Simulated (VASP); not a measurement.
# HfS3: input slips in a band-gap run and what they do, part 2 of 2

Aim: see how common mistakes in a band-structure run show up, on HfS3. The starting structure is a computed structure from the Materials Project. The atoms were first relaxed with LDA in that cell, in a run that isn't shown, and the relaxed structure is the one below.

VASP 6.6.1.

Results so far: reference 0.978 eV; a wide metal-type smearing 0.969 eV.

## 4. Bands with a cutoff far too low

Level of this step: LDA; plane waves and PAW (Hf_pv, S) (VASP).

A slip made on purpose: a cutoff far too low. Against step 2 the input has ENCUT = 120 (also changed: NELM).

INCAR

```
SYSTEM = HfS3
PREC = Accurate
ENCUT = 120
EDIFF = 1E-06
NELM = 60
ISMEAR = 0
SIGMA = 0.03
LREAL = .FALSE.
ALGO = Normal
GGA = CA
NBANDS = 48
LASPH = .TRUE.
LORBIT = 11
LWAVE = .FALSE.
LCHARG = .FALSE.
KPAR = 8
```

POSCAR

```
HfS3
1.0
    5.1340115123      0.0000000000      0.0000000000
    0.0000000000      3.5988844500      0.0000000000
   -1.2058819440      0.0000000000      9.0894540011
Hf S
2 6
Direct
    0.7150253671      0.2500000000      0.3522013354
    0.2849746329      0.7500000000      0.6477986646
    0.4741911717      0.7500000000      0.1847290075
    0.5258088283      0.2500000000      0.8152709925
    0.7624604612      0.7500000000      0.5531895672
    0.2375395388      0.2500000000      0.4468104328
    0.1215191393      0.2500000000      0.8141795028
    0.8784808607      0.7500000000      0.1858204972
```

KPOINTS

```
Automatic mesh
0
Gamma
4 6 4
0 0 0
```

KPOINTS_OPT

```
Line mode
8
Line-mode
Reciprocal
  0.00000000   0.00000000   0.00000000 GAMMA
  0.00000000   0.00000000   0.50000000 Y

  0.00000000   0.00000000   0.50000000 Y
 -0.47133282   0.00000000   0.61070714 H

 -0.47133282   0.00000000   0.61070714 H
 -0.50000000   0.00000000   0.50000000 C

 -0.50000000   0.00000000   0.50000000 C
 -0.50000000   0.50000000   0.50000000 E

 -0.50000000   0.50000000   0.50000000 E
 -0.52866718   0.50000000   0.38929286 M1

 -0.52866718   0.50000000   0.38929286 M1
 -0.50000000   0.50000000   0.00000000 A

 -0.50000000   0.50000000   0.00000000 A
 -0.50000000   0.00000000   0.00000000 X

 -0.50000000   0.00000000   0.00000000 X
 -0.52866718   0.00000000   0.38929286 H1

 -0.47133282   0.50000000   0.61070714 M
  0.00000000   0.50000000   0.50000000 D

  0.00000000   0.50000000   0.50000000 D
  0.00000000   0.50000000   0.00000000 Z

  0.00000000   0.00000000   0.50000000 Y
  0.00000000   0.50000000   0.50000000 D
```

The projector-augmented-wave data sets are Hf_pv and S (LDA family, release 64).

Started as:

```console
> mpirun -np 8 vasp_std
```

The program printed:

```text
[... set-up lines as in an earlier step ...]
 entering main loop
       N       E                     dE             d eps       ncg     rms          rms(c)
DAV:   1     0.103090512209E+03    0.10309E+03   -0.11253E+04  4296   0.346E+02
DAV:   2    -0.584000351355E+02   -0.16149E+03   -0.15505E+03  4776   0.134E+02
DAV:   3    -0.650519938866E+02   -0.66520E+01   -0.66117E+01  4872   0.263E+01
DAV:   4    -0.651053557960E+02   -0.53362E-01   -0.53336E-01  4720   0.253E+00
[...]
DAV:  13    -0.609578605573E+02    0.34241E-05   -0.26179E-05  4480   0.200E-02    0.536E-02
DAV:  14    -0.609578577052E+02    0.28521E-05   -0.71292E-06  4416   0.990E-03    0.259E-02
DAV:  15    -0.609578576800E+02    0.25175E-07   -0.71607E-07  2776   0.282E-03
   1 F= -.60957858E+02 E0= -.60957858E+02  d E =-.762173E-21
 Start KPOINTS_OPT (optional k-point list driver)
k-point batch [1-40\88]
       N       E                     dE             ncg
DAV:   1    -0.891649917893E+04   -0.28717E+05     4328
DAV:   2    -0.153969354417E+05   -0.64804E+04     4824
DAV:   3    -0.156832829403E+05   -0.28635E+03     4736
DAV:   4    -0.156861185563E+05   -0.28356E+01     5096
DAV:   5    -0.156861624715E+05   -0.43915E-01     4920
DAV:   6    -0.156861642995E+05   -0.18281E-02     5456
DAV:   7    -0.156861643262E+05   -0.26672E-04     4568
DAV:   8    -0.156861643272E+05   -0.10382E-05     3568
DAV:   9    -0.156861643274E+05   -0.13943E-06     3056
[...]
k-point batch [81-88\88]
       N       E                     dE             ncg
DAV:   1     0.215344606111E+05   -0.54792E+04      848
DAV:   2     0.202109894614E+05   -0.13235E+04      960
DAV:   3     0.201539085686E+05   -0.57081E+02      976
DAV:   4     0.201533921199E+05   -0.51645E+00     1008
DAV:   5     0.201533831857E+05   -0.89342E-02      992
DAV:   6     0.201533827982E+05   -0.38750E-03     1072
DAV:   7     0.201533827922E+05   -0.60192E-05      984
DAV:   8     0.201533827920E+05   -0.16546E-06      752
```

The job ended after 9.8 s (8 MPI ranks of Intel Xeon Platinum 8559C (Emerald Rapids), shared host; peak memory 1.2 GiB).

Parts of OUTCAR (step 4):

```text
  Total      -56.4765959    -60.5878196    -60.3814503      0.0000000      0.0000000      0.1225366
  in kB     -538.7863160   -578.0073604   -576.0385984      0.0000000      0.0000000      1.1689981
  external PRESSURE =    -564.2774249 kB  Pullay stress =       0.0000000 kB

 POSITION                                       TOTAL-FORCE (eV/Angst)
 -----------------------------------------------------------------------------------
      3.24624      0.89972      3.20132        -0.027411     -0.000000      0.343348
      0.68189      2.69916      5.88814         0.027411      0.000000     -0.343348
      2.21174      2.69916      1.67909        -2.245040      0.000000     -0.735810
      1.71639      0.89972      7.41037         2.245040     -0.000000      0.735810
      3.24740      2.69916      5.02819         0.009884     -0.000000      0.882589
      0.68073      0.89972      4.06126        -0.009884      0.000000     -0.882589
     -0.35792      0.89972      7.40045        -2.283506     -0.000000      0.718862
      4.28605      2.69916      1.68901         2.283506     -0.000000     -0.718862
 -----------------------------------------------------------------------------------
    total drift:                               -0.000000      0.000000     -0.000000

  FREE ENERGIE OF THE ION-ELECTRON SYSTEM (eV)
  ---------------------------------------------------
  free  energy   TOTEN  =       -60.9578576800 eV

  energy  without entropy=      -60.9578576800  energy(sigma->0) =      -60.95785768

[... 1 part as in an earlier step ...]

[... 2 further parts left out ...]
[key lines of the parts left out:]
E-fermi :   4.3005
```

With a cutoff far too low the gap is 0.919 eV, -0.059 eV from the reference.

## 5. Bands with too few electronic steps

A slip made on purpose: too few electronic steps. Against step 2 the input has NELM = 4.

Changes to INCAR since step 4:

```diff
@@ -2,5 +2,5 @@
 PREC = Accurate
-ENCUT = 120
+ENCUT = 350
 EDIFF = 1E-06
-NELM = 60
+NELM = 4
 ISMEAR = 0
```

POSCAR is that of step 4.

KPOINTS is that of step 4.

KPOINTS_OPT is that of step 4.

Started as:

```console
> mpirun -np 8 vasp_std
```

The program printed:

```text
[... set-up lines as in an earlier step ...]
 entering main loop
       N       E                     dE             d eps       ncg     rms          rms(c)
[... 4 cycles as in an earlier step ...]
 -----------------------------------------------------------------------------
|                                                                             |
|           W    W    AA    RRRRR   N    N  II  N    N   GGGG   !!!           |
|           W    W   A  A   R    R  NN   N  II  NN   N  G    G  !!!           |
|           W    W  A    A  R    R  N N  N  II  N N  N  G       !!!           |
|           W WW W  AAAAAA  RRRRR   N  N N  II  N  N N  G  GGG   !            |
|           WW  WW  A    A  R   R   N   NN  II  N   NN  G    G                |
|           W    W  A    A  R    R  N    N  II  N    N   GGGG   !!!           |
|                                                                             |
|     The electronic self-consistency was not achieved in the given           |
|     number of steps (NELM). The forces and other quantities evaluated       |
|     might not be reliable so examine the results carefully. If you find     |
|     spurious results, we suggest increasing NELM, if you were close to      |
|     convergence or switching to a different ALGO or adjusting the           |
|     density mixing parameters otherwise.                                    |
|                                                                             |
 -----------------------------------------------------------------------------

   1 F= -.62673693E+02 E0= -.62673693E+02  d E =-.114029E-24
 Start KPOINTS_OPT (optional k-point list driver)
k-point batch [1-40\88]
       N       E                     dE             ncg
DAV:   1    -0.416835700494E+04   -0.37338E+05     4088
DAV:   2    -0.148946986563E+05   -0.10726E+05     4864
DAV:   3    -0.155576296709E+05   -0.66293E+03     4808
DAV:   4    -0.155696060642E+05   -0.11976E+02     4768
[...]
k-point batch [81-88\88]
       N       E                     dE             ncg
DAV:   1     0.383050176952E+05   -0.72618E+04      808
DAV:   2     0.361653261313E+05   -0.21397E+04      960
DAV:   3     0.360347343419E+05   -0.13059E+03      976
DAV:   4     0.360323815078E+05   -0.23528E+01      976
```

Elapsed: 13 s, on 8 MPI ranks; peak memory 2.8 GiB.

OUTCAR, selected parts (step 5):

```text
  Total        1.2472278      4.4884390      5.1482228      0.0000000      0.0000000     -0.0276474
  in kB       11.8985445     42.8196753     49.1140081      0.0000000      0.0000000     -0.2637561
  external PRESSURE =      34.6107426 kB  Pullay stress =       0.0000000 kB

 POSITION                                       TOTAL-FORCE (eV/Angst)
 -----------------------------------------------------------------------------------
      3.24624      0.89972      3.20132        -0.001542      0.000000     -0.187332
      0.68189      2.69916      5.88814         0.001542      0.000000      0.187332
      2.21174      2.69916      1.67909         0.005177     -0.000000     -0.225067
      1.71639      0.89972      7.41037        -0.005177      0.000000      0.225067
      3.24740      2.69916      5.02819         0.002427      0.000000      0.235808
      0.68073      0.89972      4.06126        -0.002427     -0.000000     -0.235808
     -0.35792      0.89972      7.40045        -0.005229      0.000000      0.210933
      4.28605      2.69916      1.68901         0.005229      0.000000     -0.210933
 -----------------------------------------------------------------------------------
    total drift:                               -0.000000      0.000000     -0.000000

  FREE ENERGIE OF THE ION-ELECTRON SYSTEM (eV)
  ---------------------------------------------------
  free  energy   TOTEN  =       -62.6736930248 eV

  energy  without entropy=      -62.6736930248  energy(sigma->0) =      -62.67369302

[... 2 parts as in an earlier step ...]

[... 1 further part left out ...]
[key lines of the parts left out:]
E-fermi :   3.3803
```

The electronic loop didn't reach EDIFF within its 4 cycles (NELM).

## 6. Bands with one electron missing

A slip made on purpose: one electron missing. Against step 2 the input has NELECT = 55 (also changed: NELM).

Changes to INCAR since step 5:

```diff
@@ -4,3 +4,3 @@
 EDIFF = 1E-06
-NELM = 4
+NELM = 60
 ISMEAR = 0
@@ -16 +16,2 @@
 KPAR = 8
+NELECT = 55
```

POSCAR is that of step 5.

KPOINTS is that of step 5.

KPOINTS_OPT is that of step 5.

Started as:

```console
> mpirun -np 8 vasp_std
```

The program printed:

```text
[... set-up lines as in an earlier step ...]
 entering main loop
       N       E                     dE             d eps       ncg     rms          rms(c)
DAV:   1     0.215804595336E+03    0.21580E+03   -0.20526E+04  4016   0.750E+02
DAV:   2    -0.492053936661E+02   -0.26501E+03   -0.25261E+03  4848   0.207E+02
DAV:   3    -0.654980232305E+02   -0.16293E+02   -0.16102E+02  4888   0.457E+01
DAV:   4    -0.657779500204E+02   -0.27993E+00   -0.27958E+00  4896   0.706E+00
DAV:   5    -0.657841142841E+02   -0.61643E-02   -0.61637E-02  4944   0.999E-01BRMIX: very serious problems
 the old and the new charge density differ
 old charge density:    56.00000 new   55.00000
BRMIX: very serious problems
 the old and the new charge density differ
 old charge density:    56.00000 new   55.00000
BRMIX: very serious problems
 the old and the new charge density differ
 old charge density:    56.00000 new   55.00000
BRMIX: very serious problems
 the old and the new charge density differ
 old charge density:    56.00000 new   55.00000
BRMIX: very serious problems
 the old and the new charge density differ
[...]
1 F= -.63087430E+02 E0= -.63085628E+02  d E =-.360391E-02
 Start KPOINTS_OPT (optional k-point list driver)
k-point batch [1-40\88]
       N       E                     dE             ncg
DAV:   1    -0.482985334415E+04   -0.37151E+05     4088
DAV:   2    -0.151665932599E+05   -0.10337E+05     4856
DAV:   3    -0.158039139657E+05   -0.63732E+03     4816
DAV:   4    -0.158156621528E+05   -0.11748E+02     4832
DAV:   5    -0.158159525632E+05   -0.29041E+00     4944
DAV:   6    -0.158159627667E+05   -0.10203E-01     4968
DAV:   7    -0.158159631779E+05   -0.41117E-03     4976
DAV:   8    -0.158159631965E+05   -0.18620E-04     4600
DAV:   9    -0.158159631973E+05   -0.77679E-06     3280
[...]
k-point batch [81-88\88]
       N       E                     dE             ncg
DAV:   1     0.370815232605E+05   -0.72762E+04      816
DAV:   2     0.350342764691E+05   -0.20472E+04      960
DAV:   3     0.349095943750E+05   -0.12468E+03      968
DAV:   4     0.349073056085E+05   -0.22888E+01     1008
DAV:   5     0.349072563771E+05   -0.49231E-01     1000
DAV:   6     0.349072546804E+05   -0.16967E-02     1024
DAV:   7     0.349072546147E+05   -0.65711E-04     1000
DAV:   8     0.349072546119E+05   -0.28365E-05      960
DAV:   9     0.349072546118E+05   -0.12222E-06      664
```

It took 33 s on 8 MPI ranks; peak memory 2.8 GiB.

From OUTCAR (step 6):

```text
  Total      -14.9750192    -13.5180306     -9.9103547      0.0000000      0.0000000     -0.0472172
  in kB     -142.8615749   -128.9619144    -94.5447123      0.0000000      0.0000000     -0.4504520
  external PRESSURE =    -122.1227339 kB  Pullay stress =       0.0000000 kB

 POSITION                                       TOTAL-FORCE (eV/Angst)
 -----------------------------------------------------------------------------------
      3.24624      0.89972      3.20132        -0.011366     -0.000000     -0.032401
      0.68189      2.69916      5.88814         0.011366     -0.000000      0.032401
      2.21174      2.69916      1.67909         0.266032      0.000000     -0.133010
      1.71639      0.89972      7.41037        -0.266032     -0.000000      0.133010
      3.24740      2.69916      5.02819        -0.007974     -0.000000      0.482225
      0.68073      0.89972      4.06126         0.007974      0.000000     -0.482225
     -0.35792      0.89972      7.40045         0.265225      0.000000      0.158844
      4.28605      2.69916      1.68901        -0.265225     -0.000000     -0.158844
 -----------------------------------------------------------------------------------
    total drift:                               -0.000000      0.000000      0.000000

  FREE ENERGIE OF THE ION-ELECTRON SYSTEM (eV)
  ---------------------------------------------------
  free  energy   TOTEN  =       -63.0874300721 eV

  energy  without entropy=      -63.0838261573  energy(sigma->0) =      -63.08562811

[... 2 parts as in an earlier step ...]

[... 1 further part left out ...]
[key lines of the parts left out:]
E-fermi :   3.2721
```

With one electron missing there is no gap to read, since by its occupations the run counts as a metal (its levels may still leave one).

## 7. All runs side by side

```csv
run,ended,gap (eV),change (eV),core minutes
reference,converged,0.978,-,5.6
a wide metal-type smearing,converged,0.969,-0.009,4.27
a cutoff far too low,converged,0.919,-0.059,1.31
too few electronic steps,not converged,-,-,1.71
one electron missing,converged,none,-,4.4
```

Core minutes are wall time times ranks of the run shown, on a shared host.

## 8. Summary of results

```yaml
reference_gap: 0.978 eV
gap_with_a_wide_metal_type_smearing: 0.969 eV
gap_with_a_cutoff_far_too_low: 0.919 eV
gap_with_one_electron_missing: none to read from the occupations
run_with_too_few_electronic_steps: not converged
```

What this shows: The run with too few electronic steps didn't converge. Finished, but with signs in the output that stand out against the reference: a wide metal-type smearing, with the gap changed by -0.01 eV (signs: a large entropy term in the energy and forces of up to 0.08 eV/Å); a cutoff far too low, with the gap changed by -0.06 eV (signs: a stress of up to 57.8 GPa and forces of up to 2.39 eV/Å); one electron missing, with no gap to read, since by its occupations the run counts as a metal (its levels may still leave one) (signs: a warning on the charge density, a stress of up to 14.3 GPa and forces of up to 0.48 eV/Å). Further runs on this material are not shown.

[Lines on the potential files, build, host, timing and source positions are cut from VASP's logs without a mark.]

[Logs are printed without paths, hosts, clocks, repeated set-up lines and the standing remarks that a program may print on its own settings, such as how far it seeks lower states.]

[Hosts, paths, dates, database ids (printed as entryN), source tags and the programs' standing remarks are cut or masked in the printed files.]
